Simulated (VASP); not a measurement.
# SrB6 (Pm-3m) in VASP: electric field gradients with r2SCAN

Aim: the electric field gradients of SrB6 with r2SCAN.

All numbers are computed with VASP 6.6.1; they aren't measurements. Logs are shortened: lines on timing, memory, paths and dates and some standing lists are left out, and cuts for length are marked.

**1. The cell of the first run**

It takes space group Pm-3m (No. 221, cubic). The conventional cell has a = 4.187 Å, b = 4.187 Å, c = 4.187 Å, α = 90.00°, β = 90.00°, γ = 90.00°. Within 4.1 Å of Sr (site symmetry m-3m) lie 24 B at 3.08 Å. B (site symmetry 4mm) has 5 B at 1.70 to 1.76 Å within 2.3 Å.

**2. Electric field gradients, r2SCAN**

Input file POSCAR:

```
SrB6
1.0
    4.1871862160      0.0000000000      0.0000000000
    0.0000000000      4.1871862160      0.0000000000
    0.0000000000      0.0000000000      4.1871862160
Sr B
1 6
Direct
    0.0000000000      0.0000000000      0.0000000000
    0.2031533771      0.5000000000      0.5000000000
    0.5000000000      0.5000000000      0.7968466229
    0.5000000000      0.5000000000      0.2031533771
    0.5000000000      0.2031533771      0.5000000000
    0.5000000000      0.7968466229      0.5000000000
    0.7968466229      0.5000000000      0.5000000000
```

Input file INCAR.step1:

```
PREC     = Accurate       # precision mode
ENCUT    = 520            # plane-wave cutoff, eV
ISMEAR   = -1             # smearing method
SIGMA    = 0.05           # smearing width, eV
LREAL    = False          # projectors in reciprocal space
LASPH    = True           # aspherical terms in the spheres
NELM     = 60             # most SCF steps
NBANDS   = 23             # bands
GGA      = PE             # functional
ALGO     = Normal         # electronic algorithm
EDIFF    = 1E-4           # SCF threshold, eV
LWAVE    = True           # write WAVECAR
LCHARG   = False          # write CHGCAR
```

Input file INCAR.step2:

```
PREC     = Accurate       # precision mode
ENCUT    = 520            # plane-wave cutoff, eV
EDIFF    = 1E-8           # SCF threshold, eV
ISMEAR   = -1             # smearing method
SIGMA    = 0.05           # smearing width, eV
LREAL    = False          # projectors in reciprocal space
LASPH    = True           # aspherical terms in the spheres
NELM     = 60             # most SCF steps
ALGO     = Normal         # electronic algorithm
ISIF     = 2              # what is computed and relaxed
LWAVE    = False          # write WAVECAR
LCHARG   = False          # write CHGCAR
METAGGA  = R2SCAN         # meta-GGA
LMIXTAU  = True         
LEFG     = True         
NBANDS   = 23             # bands
ISTART   = 1
```

Input file KPOINTS:

```
Automatic mesh
0
Gamma
  9 9 9
```

Potentials or basis: VASP PAW PBE potentials, release 64 (Sr_sv, B).

The run is started by

```
$ cat potpaw_PBE.64/Sr_sv/POTCAR potpaw_PBE.64/B/POTCAR > POTCAR
$ cp INCAR.step1 INCAR
$ mpirun -np 1 vasp_std > vasp.out
$ cp INCAR.step2 INCAR
$ mpirun -np 1 vasp_std > vasp.out
```

OUTCAR:

```text
PREC = Accurate
   ENCUT = 520
   EDIFF = 1E-8
   ISMEAR = -1
   LREAL = False
   LASPH = True
   NELM = 60
   ISIF = 2
   METAGGA = R2SCAN
   ISTART = 1

 ion  position               nearest neighbor table
   1  0.000  0.000  0.000-   2 3.08   3 3.08   4 3.08   5 3.08   6 3.08   7 3.08   2 3.08   5 3.08
                             6 3.08   7 3.08   2 3.08   3 3.08   4 3.08   7 3.08   2 3.08   7 3.08
   2  0.203  0.500  0.500-   7 1.70   4 1.76   5 1.76   6 1.76   3 1.76   1 3.08   1 3.08   1 3.08
                             1 3.08
   3  0.500  0.500  0.797-   4 1.70   2 1.76   5 1.76   6 1.76   7 1.76   1 3.08   1 3.08   1 3.08
                             1 3.08
   4  0.500  0.500  0.203-   3 1.70   2 1.76   5 1.76   6 1.76   7 1.76   1 3.08   1 3.08   1 3.08
                             1 3.08
   5  0.500  0.203  0.500-   6 1.70   3 1.76   4 1.76   2 1.76   7 1.76   1 3.08   1 3.08   1 3.08
                             1 3.08
   6  0.500  0.797  0.500-   5 1.70   3 1.76   4 1.76   2 1.76   7 1.76   1 3.08   1 3.08   1 3.08
                             1 3.08
   7  0.797  0.500  0.500-   2 1.70   3 1.76   4 1.76   5 1.76   6 1.76   1 3.08   1 3.08   1 3.08
                             1 3.08

  LATTYP: Found a simple cubic cell.
 ALAT       =     4.1871862160

  Lattice vectors:

 A1 = (   4.1871862160,   0.0000000000,   0.0000000000)
 A2 = (   0.0000000000,   4.1871862160,   0.0000000000)
 A3 = (   0.0000000000,   0.0000000000,   4.1871862160)

Analysis of symmetry for initial positions (statically):
=====================================================================
 Subroutine PRICEL returns:
 Original cell was already a primitive cell.

 Routine SETGRP: Setting up the symmetry group for a
 simple cubic supercell.

 Subroutine GETGRP returns: Found 48 space group operations
 (whereof 48 operations were pure point group operations)
 out of a pool of 48 trial point group operations.

The static configuration has the point symmetry O_h .

Analysis of symmetry for dynamics (positions and initial velocities):
=====================================================================
 Subroutine PRICEL returns:
 Original cell was already a primitive cell.

 Routine SETGRP: Setting up the symmetry group for a
[... 792 lines left out ...]
     22      12.8422      0.00000
     23      13.3101      0.00000

 [... further k-points ...]

------------------------ aborting loop because EDIFF is reached ----------------------------------------

  FORCE on cell =-STRESS in cart. coord.  units (eV):
  Direction    XX          YY          ZZ          XY          YZ          ZX
  --------------------------------------------------------------------------------------
  -------------------------------------------------------------------------------------
  Total        0.1792352      0.1792352      0.1792352      0.0000000      0.0000000     -0.0000000
  in kB        3.9117145      3.9117145      3.9117145      0.0000000      0.0000000     -0.0000000
  external PRESSURE =       3.9117145 kB  Pullay stress =       0.0000000 kB

 VOLUME and BASIS-vectors are now :
 -----------------------------------------------------------------------------
  energy-cutoff  :      520.00
  volume of cell :       73.41
      direct lattice vectors                 reciprocal lattice vectors
     4.187186216  0.000000000  0.000000000     0.238823866  0.000000000  0.000000000
     0.000000000  4.187186216  0.000000000     0.000000000  0.238823866  0.000000000
     0.000000000  0.000000000  4.187186216     0.000000000  0.000000000  0.238823866

 POSITION                                       TOTAL-FORCE (eV/Angst)
 -----------------------------------------------------------------------------------
      0.00000      0.00000      0.00000         0.000000     -0.000000     -0.000000
      0.85064      2.09359      2.09359         0.035440     -0.000000     -0.000000
      2.09359      2.09359      3.33655         0.000000     -0.000000     -0.035440
      2.09359      2.09359      0.85064        -0.000000     -0.000000      0.035440
      2.09359      0.85064      2.09359         0.000000      0.035440     -0.000000
      2.09359      3.33655      2.09359        -0.000000     -0.035440     -0.000000
      3.33655      2.09359      2.09359        -0.035440     -0.000000     -0.000000
 -----------------------------------------------------------------------------------
    total drift:                                0.000000     -0.000000      0.000000

  FREE ENERGIE OF THE ION-ELECTRON SYSTEM (eV)
  ---------------------------------------------------
  free  energy   TOTEN  =       -62.8467524892 eV

  energy  without entropy=      -62.8453664769  energy(sigma->0) =      -62.84605948

 Electric field gradients (V/A^2)
---------------------------------------------------------------------
 ion       V_xx      V_yy      V_zz      V_xy      V_xz      V_yz
---------------------------------------------------------------------
   1       0.000     0.000     0.000    -0.000     0.000     0.000
   2     -13.658     6.829     6.829    -0.000    -0.000    -0.000
   3       6.829     6.829   -13.658    -0.000     0.000     0.000
   4       6.829     6.829   -13.658    -0.000    -0.000    -0.000
   5       6.829   -13.658     6.829    -0.000    -0.000    -0.000
   6       6.829   -13.658     6.829     0.000    -0.000    -0.000
   7     -13.658     6.829     6.829     0.000     0.000    -0.000
---------------------------------------------------------------------

 Electric field gradients after diagonalization (V/A^2)
 (convention: |V_zz| > |V_xx| > |V_yy|)
----------------------------------------------------------------------
 ion       V_xx      V_yy      V_zz     asymmetry (V_yy - V_xx)/ V_zz
----------------------------------------------------------------------
   1       0.000     0.000     0.000      -0.312
   2       6.829     6.829   -13.658       0.000
   3       6.829     6.829   -13.658       0.000
   4       6.829     6.829   -13.658       0.000
   5       6.829     6.829   -13.658       0.000
   6       6.829     6.829   -13.658       0.000
   7       6.829     6.829   -13.658       0.000
----------------------------------------------------------------------

           NMR quadrupolar parameters

 Cq : quadrupolar parameter    Cq=e*Q*V_zz/h
 eta: asymmetry parameters     (V_yy - V_xx)/ V_zz
 Q  : nuclear electric quadrupole moment in mb (millibarn)
----------------------------------------------------------------------
 ion       Cq(MHz)       eta       Q (mb)
----------------------------------------------------------------------
   1       0.000      -0.312       1.000
   2      -0.033       0.000       1.000
   3      -0.033       0.000       1.000
   4      -0.033       0.000       1.000
   5      -0.033       0.000       1.000
   6      -0.033       0.000       1.000
   7      -0.033       0.000       1.000
----------------------------------------------------------------------
```

Wall time 2.1 min (1 thread of AMD EPYC 9R45 (Zen 5), shared host); peak memory 0.19 GiB.

What came out:

```
Free energy            : -62.8468 eV
Pressure               : 0.4 GPa
Largest force          : 0.035 eV/Å
Band gap on the k mesh : 0.04 eV, direct
```

Forces in eV/Å, atoms in the order of the input:
```
Sr   0.000  0.000  0.000
B    0.035  0.000  0.000
B    0.000  0.000 -0.035
B    0.000  0.000  0.035
B    0.000  0.035  0.000
B    0.000 -0.035  0.000
B   -0.035  0.000  0.000
```

Levels at points of the mesh, in eV from the valence-band top:
| k point | band 10 | band 11 | band 12 | band 13 | band 14 | band 15 | band 16 | band 17 | band 18 | band 19 |
| --- | --- | --- | --- | --- | --- | --- | --- | --- | --- | --- |
| (0.00, 0.00, 0.00) | -5.68 | -5.68 | -0.36 | -0.36 | -0.36 | 2.92 | 2.92 | 2.92 | 4.37 | 4.37 |

Electric field gradients, principal values (V/Å²):
```csv
atom,least,middle,greatest (by size)
1 Sr,0.000,0.000,0.000
2 B,6.829,6.829,-13.658
3 B,6.829,6.829,-13.658
4 B,6.829,6.829,-13.658
5 B,6.829,6.829,-13.658
6 B,6.829,6.829,-13.658
7 B,6.829,6.829,-13.658
```

Caveat: without QUAD_EFG the Cq values of the log hold for a quadrupole moment of 1 mb, not for the nuclei; the PAW data sets were made with another functional, which shifts forces and pressure a little. A k mesh can miss the band edges.
